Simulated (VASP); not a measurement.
# AlInSb2 (P-4m2) in VASP: a series of runs

AlInSb2 is run at these levels: r2SCAN; tasks: single point.

Program: VASP 6.6.1. These are calculated values, not measurements. Logs are shortened: lines on timing, memory, paths and dates and some standing lists are left out, and cuts for length are marked.

## Step 1: The cell of the first run

Symmetry: P-4m2, No. 115, tetragonal system. The conventional cell has a = 4.506 Å, b = 4.506 Å, c = 6.254 Å, α = 90.00°, β = 90.00°, γ = 90.00°. Al (site symmetry -4m2) has 4 Sb at 2.68 Å within 3.5 Å. Within 3.7 Å of In (site symmetry -4m2) lie 4 Sb at 2.80 Å. Within 3.5 Å of Sb (site symmetry 2mm) lie 2 Al at 2.68 Å and 2 In at 2.80 Å.

## Step 2: Single point, r2SCAN (strain +0.000 along x and y, -0.015 along z)

Contents of POSCAR:

```
AlInSb2
1.0
    4.5061655400      0.0000000000      0.0000000000
    0.0000000000      4.5061655400      0.0000000000
    0.0000000000      0.0000000000      6.2535906452
Al In Sb
1 1 2
Direct
    0.0000000000      0.0000000000      0.0000000000
    0.5000000000      0.5000000000      0.5000000000
    0.0000000000      0.5000000000      0.2333653700
    0.5000000000      0.0000000000      0.7666346300
```

Contents of INCAR.step1:

```
PREC = Accurate
ENCUT = 520
ISMEAR = 0
SIGMA = 0.05
LREAL = F
LASPH = T
NELM = 100
NBANDS = 21
GGA = PE
ALGO = Normal
EDIFF = 1E-4
LWAVE = T
LCHARG = F
```

Contents of INCAR.step2:

```
PREC = Accurate
ENCUT = 520
EDIFF = 1E-7
ISMEAR = 0
SIGMA = 0.05
LREAL = F
LASPH = T
NELM = 100
ALGO = Normal
ISIF = 2
LWAVE = F
LCHARG = F
METAGGA = R2SCAN
LMIXTAU = T
NBANDS = 21
ISTART = 1
```

Contents of KPOINTS:

```
regular mesh
0
Gamma
  6 6 4
```

Potentials or basis: VASP PAW PBE potentials, release 64 (Al, In_d, Sb).

Run with:

```sh
> cat potpaw_PBE.64/Al/POTCAR potpaw_PBE.64/In_d/POTCAR potpaw_PBE.64/Sb/POTCAR > POTCAR
> cp INCAR.step1 INCAR
> mpirun -np 1 vasp_std > vasp.out
> cp INCAR.step2 INCAR
> mpirun -np 1 vasp_std > vasp.out
```

OUTCAR:

```text
PREC = Accurate
   ENCUT = 520
   EDIFF = 1E-7
   ISMEAR = 0
   LREAL = F
   LASPH = T
   NELM = 100
   ISIF = 2
   METAGGA = R2SCAN
   ISTART = 1

 ion  position               nearest neighbor table
   1  0.000  0.000  0.000-   3 2.68   4 2.68   3 2.68   4 2.68
   2  0.500  0.500  0.500-   3 2.80   4 2.80   4 2.80   3 2.80
   3  0.000  0.500  0.233-   1 2.68   1 2.68   2 2.80   2 2.80
   4  0.500  0.000  0.767-   1 2.68   1 2.68   2 2.80   2 2.80

  LATTYP: Found a simple tetragonal cell.
 ALAT       =     4.5061655400
 C/A-ratio  =     1.3877853775

  Lattice vectors:

 A1 = (   4.5061655400,   0.0000000000,   0.0000000000)
 A2 = (   0.0000000000,   4.5061655400,   0.0000000000)
 A3 = (   0.0000000000,   0.0000000000,   6.2535906452)

Analysis of symmetry for initial positions (statically):
=====================================================================
 Subroutine PRICEL returns:
 Original cell was already a primitive cell.

 Routine SETGRP: Setting up the symmetry group for a
 simple tetragonal supercell.

 Subroutine GETGRP returns: Found  8 space group operations
 (whereof  8 operations were pure point group operations)
 out of a pool of 16 trial point group operations.

The static configuration has the point symmetry D_2d.

Analysis of symmetry for dynamics (positions and initial velocities):
=====================================================================
 Subroutine PRICEL returns:
 Original cell was already a primitive cell.

 Routine SETGRP: Setting up the symmetry group for a
 simple tetragonal supercell.

 Subroutine GETGRP returns: Found  8 space group operations
 (whereof  8 operations were pure point group operations)
 out of a pool of 16 trial point group operations.

The dynamic configuration has the point symmetry D_2d.

 Subroutine INISYM returns: Found  8 space group operations
 (whereof  8 operations are pure point group operations),
 and found     1 'primitive' translations

----------------------------------------------------------------------------------------

                                     Primitive cell

  volume of cell :     126.9825

[... 82 lines left out ...]
 SYSTEM =  unknown system
   PREC   = accura    normal or accurate (medium, high low for compatibility)
   ISTART =      1    job   : 0-new  1-cont  2-samecut
   ICHARG =      0    charge: 1-file 2-atom 10-const
   ISPIN  =      1    spin polarized calculation?
   LNONCOLLINEAR =      F non collinear calculations
   LSORBIT =      F    spin-orbit coupling
   LASPH  =      T    aspherical Exc in radial PAW
   ENCUT  =  520.0 eV  38.22 Ry    6.18 a.u.   8.38  8.38 11.63*2*pi/ulx,y,z
   NELM   =    100;   NELMIN=  2; NELMDL=  0     # of ELM steps
   EDIFF  = 0.1E-06   stopping-criterion for ELM
   LREAL  =      F    real-space projection
   EDIFFG = 0.1E-05   stopping-criterion for IOM
   NSW    =      0    number of steps for IOM
   IBRION =     -1    ionic relax: 0-MD 1-quasi-New 2-CG
   NFREE  =      0    steps in history (QN), initial steepest desc. (CG)
   ISIF   =      2    stress and relaxation
   ISYM   =      2    0-nonsym 1-usesym 2-fastsym
   POTIM  = 0.5000    time-step for ionic-motion
   TEBEG  =    0.0;   TEEND  =   0.0 temperature during run
   PSTRESS=    0.0 pullay stress
   NELECT =      26.0000    total number of electrons
   NUPDOWN=      -1.0000    fix difference up-down
   EMIN   =  10.00;   EMAX   =-10.00  energy-range for DOS
   EFERMI =   0.00;   METHOD = LEGACY
   ISMEAR =     0;   SIGMA  =   0.05  broadening in eV -4-tet -1-fermi 0-gaus
   EFERMI_NEDOS =   21; number of points for ismear=-14 and -15
   IALGO  =     38    algorithm
   IMIX   =      4    mixing-type and parameters
     AMIX     =   0.40;   BMIX     =  1.00
     AMIX_MAG =   1.60;   BMIX_MAG =  1.00
  volume/ion in A,a.u.               =      31.75       214.23
  Fermi-wavevector in a.u.,A,eV,Ry     =   0.964905  1.823407 12.667599  0.931042
  Thomas-Fermi vector in A             =   2.094577
   LORBIT       =      0    0 simple, 1 ext, 2 COOP (PROOUT), +10 PAW based schemes
   METAGGA = R2SCAN    functional components
   LHFCALC =     F    Hartree Fock is set to
   AEXX    =    0.0000 exact exchange contribution
   IVDW    =     0    specifies the selected vdW correction
   LEPSILON=     F    determine dielectric tensor
   LRPA    =     F    only Hartree local field effects (RPA)
 non-spin polarized calculation
 Gauss-broadening in eV      SIGMA  =   0.05
  energy-cutoff  :      520.00
  volume of cell :      126.98
 maximum number of plane-waves:      3448
 NGX is ok and might be reduce to    36
   NGX = 17   NGY = 17   NGZ = 23

 number of electron      26.0000007 magnetization

 Free energy of the ion-electron system (eV)
  ---------------------------------------------------
  ext. energy  EPLUGINS =         0.00000000
  ---------------------------------------------------
  free energy    TOTEN  =       -81.66253003 eV

  energy without entropy =      -81.66253003  energy(sigma->0) =      -81.66253003

 E-fermi :   4.9683     XC(G=0):  -9.1345

 val. band max:        4.7011317516   @ k =   0.0000   0.0000   0.0000
 cond. band min:       5.7673183595   @ k =   0.0000   0.0000   0.0000
 fundamental gap:      1.0661866079
 Fermi energy:         4.9682538301

 k-point     1 :       0.0000    0.0000    0.0000
  band No.  band energies     occupation
      1     -10.2732      2.00000
      2     -10.2046      2.00000
      3     -10.2046      2.00000
      4     -10.1358      2.00000
      5     -10.1235      2.00000
      6      -6.3740      2.00000
[... 565 lines left out ...]
     20      11.2760      0.00000
     21      11.6259      0.00000

 [... further k-points ...]
[... 5 lines left out ...]
  --------------------------------------------------------------------------------------
  -------------------------------------------------------------------------------------
  Total        0.4086196      0.4086196      0.9243202      0.0000000      0.0000000     -0.0000000
  in kB        5.1556807      5.1556807     11.6624359      0.0000000      0.0000000     -0.0000000
  external PRESSURE =       7.3245991 kB  Pullay stress =       0.0000000 kB

 VOLUME and BASIS-vectors are now :
 -----------------------------------------------------------------------------
  energy-cutoff  :      520.00
  volume of cell :      126.98
      direct lattice vectors                 reciprocal lattice vectors
     4.506165540  0.000000000  0.000000000     0.221918168  0.000000000  0.000000000
     0.000000000  4.506165540  0.000000000     0.000000000  0.221918168  0.000000000
     0.000000000  0.000000000  6.253590645     0.000000000  0.000000000  0.159908132

 POSITION                                       TOTAL-FORCE (eV/Angst)
 -----------------------------------------------------------------------------------
      0.00000      0.00000      0.00000         0.000000     -0.000000      0.000000
      2.25308      2.25308      3.12680         0.000000      0.000000      0.000000
      0.00000      2.25308      1.45937         0.000000      0.000000     -0.031955
      2.25308      0.00000      4.79422        -0.000000      0.000000      0.031955
 -----------------------------------------------------------------------------------
    total drift:                                0.000000      0.000000      0.000000

  FREE ENERGIE OF THE ION-ELECTRON SYSTEM (eV)
  ---------------------------------------------------
  free  energy   TOTEN  =       -81.6625300261 eV

  energy  without entropy=      -81.6625300261  energy(sigma->0) =      -81.66253003
```

OUTCAR.step1:

```text
PREC = Accurate
   ENCUT = 520
   ISMEAR = 0
   LREAL = F
[... 806 lines left out ...]
      0.00000      0.00000      0.00000         0.000000     -0.000000      0.000000
      2.25308      2.25308      3.12680         0.000000      0.000000      0.000000
      0.00000      2.25308      1.45937        -0.000000     -0.000000     -0.078058
      2.25308      0.00000      4.79422         0.000000     -0.000000      0.078058
 -----------------------------------------------------------------------------------
    total drift:                                0.000000      0.000000      0.000000

  FREE ENERGIE OF THE ION-ELECTRON SYSTEM (eV)
  ---------------------------------------------------
  free  energy   TOTEN  =       -15.0756283345 eV

  energy  without entropy=      -15.0756283345  energy(sigma->0) =      -15.07562833
```

Wall time 2.8 min (1 thread of Intel Xeon Platinum 8488C (Sapphire Rapids), shared host); peak memory 0.3 GiB.

Results:

| Property | Result |
| --- | --- |
| Free energy | -81.6625 eV |
| Pressure | 0.7 GPa |
| Largest force | 0.032 eV/Å |
| Band gap on the k mesh | 1.07 eV, direct |

Forces in eV/Å, atoms in the order of the input:
```
Al   0.000  0.000  0.000
In   0.000  0.000  0.000
Sb   0.000  0.000 -0.032
Sb   0.000  0.000  0.032
```

Levels at points of the mesh, in eV from the valence-band top:
```csv
k point,band 9,band 10,band 11,band 12,band 13,band 14,band 15,band 16,band 17,band 18
"(0.00, 0.00, 0.00)",-2.43,-2.43,-0.09,0.00,0.00,1.07,1.51,1.61,3.32,3.32
"(0.50, 0.00, 0.00)",-4.68,-2.90,-2.67,-1.42,-0.88,2.21,2.84,4.73,4.88,5.07
"(0.50, 0.50, 0.00)",-5.81,-2.38,-2.25,-2.25,-2.12,1.20,1.58,1.58,2.16,8.43
"(0.00, 0.00, 0.50)",-3.10,-1.80,-1.80,-1.24,-1.24,1.61,1.87,3.08,3.38,5.71
"(0.50, 0.00, 0.50)",-5.51,-1.38,-0.97,-0.87,-0.77,1.07,1.35,3.85,3.92,4.06
"(0.50, 0.50, 0.50)",-5.68,-3.13,-2.94,-2.79,-2.79,4.27,4.41,4.41,4.63,4.95
```

Caveat: the cell differs from its parent crystal (strain +0.000 along x and y, -0.015 along z); the PAW data sets were made with another functional, which shifts forces and pressure a little; spin-orbit coupling is left out, which moves the levels of the heavy elements.

## Step 3: Single point, r2SCAN (strain -0.015 along x and y, +0.015 along z)

Contents of POSCAR:

```
AlInSb2
1.0
    4.4385730569      0.0000000000      0.0000000000
    0.0000000000      4.4385730569      0.0000000000
    0.0000000000      0.0000000000      6.4440553348
Al In Sb
1 1 2
Direct
    0.0000000000      0.0000000000      0.0000000000
    0.5000000000      0.5000000000      0.5000000000
    0.0000000000      0.5000000000      0.2333653700
    0.5000000000      0.0000000000      0.7666346300
```

Contents of INCAR.step1:

```
  PREC = Accurate
  ENCUT = 520
  ISMEAR = 0
  SIGMA = 0.05
  LREAL = False
  LASPH = True
  NELM = 80
  NBANDS = 21
  GGA = PE
  ALGO = Normal
  EDIFF = 1E-4
  LWAVE = True
  LCHARG = False
```

Contents of INCAR.step2:

```
  PREC = Accurate
  ENCUT = 520
  EDIFF = 1E-6
  ISMEAR = 0
  SIGMA = 0.05
  LREAL = False
  LASPH = True
  NELM = 80
  ALGO = Normal
  ISIF = 2
  LWAVE = False
  LCHARG = False
  METAGGA = R2SCAN
  LMIXTAU = True
  NBANDS = 21
  ISTART = 1
```

KPOINTS is that of step 2.

Potentials or basis: VASP PAW PBE potentials, release 64 (Al, In_d, Sb).

Run with:

```sh
> cat potpaw_PBE.64/Al/POTCAR potpaw_PBE.64/In_d/POTCAR potpaw_PBE.64/Sb/POTCAR > POTCAR
> cp INCAR.step1 INCAR
> mpirun -np 1 vasp_std > vasp.out
> cp INCAR.step2 INCAR
> mpirun -np 1 vasp_std > vasp.out
```

OUTCAR:

```text
PREC = Accurate
   ENCUT = 520
   EDIFF = 1E-6
   ISMEAR = 0
   LREAL = False
   LASPH = True
   NELM = 80
   ISIF = 2
   METAGGA = R2SCAN
   ISTART = 1

 ion  position               nearest neighbor table
   1  0.000  0.000  0.000-   3 2.68   4 2.68   3 2.68   4 2.68
   2  0.500  0.500  0.500-   3 2.81   4 2.81   4 2.81   3 2.81
   3  0.000  0.500  0.233-   1 2.68   1 2.68   2 2.81   2 2.81
   4  0.500  0.000  0.767-   1 2.68   1 2.68   2 2.81   2 2.81

  LATTYP: Found a simple tetragonal cell.
 ALAT       =     4.4385730569
 C/A-ratio  =     1.4518304086

  Lattice vectors:

 A1 = (   4.4385730569,   0.0000000000,   0.0000000000)
 A2 = (   0.0000000000,   4.4385730569,   0.0000000000)
 A3 = (   0.0000000000,   0.0000000000,   6.4440553348)

Analysis of symmetry for initial positions (statically):
=====================================================================
 Subroutine PRICEL returns:
 Original cell was already a primitive cell.

 Routine SETGRP: Setting up the symmetry group for a
 simple tetragonal supercell.

 Subroutine GETGRP returns: Found  8 space group operations
 (whereof  8 operations were pure point group operations)
 out of a pool of 16 trial point group operations.

The static configuration has the point symmetry D_2d.

Analysis of symmetry for dynamics (positions and initial velocities):
=====================================================================
 Subroutine PRICEL returns:
 Original cell was already a primitive cell.

 Routine SETGRP: Setting up the symmetry group for a
 simple tetragonal supercell.

 Subroutine GETGRP returns: Found  8 space group operations
 (whereof  8 operations were pure point group operations)
 out of a pool of 16 trial point group operations.

The dynamic configuration has the point symmetry D_2d.

 Subroutine INISYM returns: Found  8 space group operations
[... 111 lines left out ...]
   PSTRESS=    0.0 pullay stress
   NELECT =      26.0000    total number of electrons
   NUPDOWN=      -1.0000    fix difference up-down
   EMIN   =  10.00;   EMAX   =-10.00  energy-range for DOS
   EFERMI =   0.00;   METHOD = LEGACY
   ISMEAR =     0;   SIGMA  =   0.05  broadening in eV -4-tet -1-fermi 0-gaus
   EFERMI_NEDOS =   21; number of points for ismear=-14 and -15
   IALGO  =     38    algorithm
   IMIX   =      4    mixing-type and parameters
     AMIX     =   0.40;   BMIX     =  1.00
     AMIX_MAG =   1.60;   BMIX_MAG =  1.00
  volume/ion in A,a.u.               =      31.74       214.18
  Fermi-wavevector in a.u.,A,eV,Ry     =   0.964978  1.823543 12.669500  0.931182
  Thomas-Fermi vector in A             =   2.094655
   LORBIT       =      0    0 simple, 1 ext, 2 COOP (PROOUT), +10 PAW based schemes
   METAGGA = R2SCAN    functional components
   LHFCALC =     F    Hartree Fock is set to
   AEXX    =    0.0000 exact exchange contribution
   IVDW    =     0    specifies the selected vdW correction
   LEPSILON=     F    determine dielectric tensor
   LRPA    =     F    only Hartree local field effects (RPA)
 non-spin polarized calculation
 Gauss-broadening in eV      SIGMA  =   0.05
  energy-cutoff  :      520.00
  volume of cell :      126.95
 maximum number of plane-waves:      3448
 NGX is ok and might be reduce to    36
   NGX = 17   NGY = 17   NGZ = 23

 number of electron      25.9999999 magnetization

 Free energy of the ion-electron system (eV)
  ---------------------------------------------------
  ext. energy  EPLUGINS =         0.00000000
  ---------------------------------------------------
  free energy    TOTEN  =       -81.65828606 eV

  energy without entropy =      -81.65828606  energy(sigma->0) =      -81.65828606

 E-fermi :   5.0568     XC(G=0):  -9.1350

 val. band max:        4.7807203395   @ k =   0.0000   0.0000   0.0000
 cond. band min:       5.7173260652   @ k =   0.5000   0.0000   0.5000
 fundamental gap:      0.9366057257
 Fermi energy:         5.0567898254

 k-point     1 :       0.0000    0.0000    0.0000
  band No.  band energies     occupation
      1     -10.2809      2.00000
      2     -10.2083      2.00000
      3     -10.2083      2.00000
      4     -10.1392      2.00000
      5     -10.1350      2.00000
      6      -6.3705      2.00000
[... 565 lines left out ...]
     20      11.2882      0.00000
     21      11.6275      0.00000

 [... further k-points ...]
[... 5 lines left out ...]
  --------------------------------------------------------------------------------------
  -------------------------------------------------------------------------------------
  Total        0.8773916      0.8773916      0.0481311      0.0000000      0.0000000      0.0000000
  in kB       11.0728155     11.0728155      0.6074215      0.0000000      0.0000000      0.0000000
  external PRESSURE =       7.5843508 kB  Pullay stress =       0.0000000 kB

 VOLUME and BASIS-vectors are now :
 -----------------------------------------------------------------------------
  energy-cutoff  :      520.00
  volume of cell :      126.95
      direct lattice vectors                 reciprocal lattice vectors
     4.438573057  0.000000000  0.000000000     0.225297632  0.000000000  0.000000000
     0.000000000  4.438573057  0.000000000     0.000000000  0.225297632  0.000000000
     0.000000000  0.000000000  6.444055335     0.000000000  0.000000000  0.155181784

 POSITION                                       TOTAL-FORCE (eV/Angst)
 -----------------------------------------------------------------------------------
      0.00000      0.00000      0.00000         0.000000      0.000000      0.000000
      2.21929      2.21929      3.22203        -0.000000      0.000000      0.000000
      0.00000      2.21929      1.50382         0.000000      0.000000      0.003538
      2.21929      0.00000      4.94024         0.000000     -0.000000     -0.003538
 -----------------------------------------------------------------------------------
    total drift:                                0.000000      0.000000      0.000000

  FREE ENERGIE OF THE ION-ELECTRON SYSTEM (eV)
  ---------------------------------------------------
  free  energy   TOTEN  =       -81.6582860594 eV

  energy  without entropy=      -81.6582860594  energy(sigma->0) =      -81.65828606
```

OUTCAR.step1:

```text
PREC = Accurate
   ENCUT = 520
   ISMEAR = 0
   LREAL = False
   LASPH = True
[... 805 lines left out ...]
      0.00000      0.00000      0.00000        -0.000000      0.000000      0.000000
      2.21929      2.21929      3.22203         0.000000      0.000000      0.000000
      0.00000      2.21929      1.50382         0.000000     -0.000000     -0.043555
      2.21929      0.00000      4.94024         0.000000      0.000000      0.043555
 -----------------------------------------------------------------------------------
    total drift:                                0.000000      0.000000      0.000000

  FREE ENERGIE OF THE ION-ELECTRON SYSTEM (eV)
  ---------------------------------------------------
  free  energy   TOTEN  =       -15.0711453221 eV

  energy  without entropy=      -15.0711453221  energy(sigma->0) =      -15.07114532
```

Run time: 2.1 min. Hardware: 1 thread of Intel Xeon Platinum 8488C (Sapphire Rapids), shared host; peak memory 0.3 GiB.

What came out:

```
Free energy            : -81.6583 eV
Pressure               : 0.8 GPa
Largest force          : 0.004 eV/Å
Band gap on the k mesh : 0.94 eV, indirect (least direct gap 0.98 eV)
```

Forces in eV/Å, atoms in the order of the input:
```
Al   0.000  0.000  0.000
In   0.000  0.000  0.000
Sb   0.000  0.000  0.004
Sb   0.000  0.000 -0.004
```

Stress tensor (GPa, compression positive):
```
1.11 0.00 0.00
0.00 1.11 0.00
0.00 0.00 0.06
```

Caveat: the cell differs from its parent crystal (strain -0.015 along x and y, +0.015 along z); the PAW data sets were made with another functional, which shifts forces and pressure a little; spin-orbit coupling is left out, which moves the levels of the heavy elements.
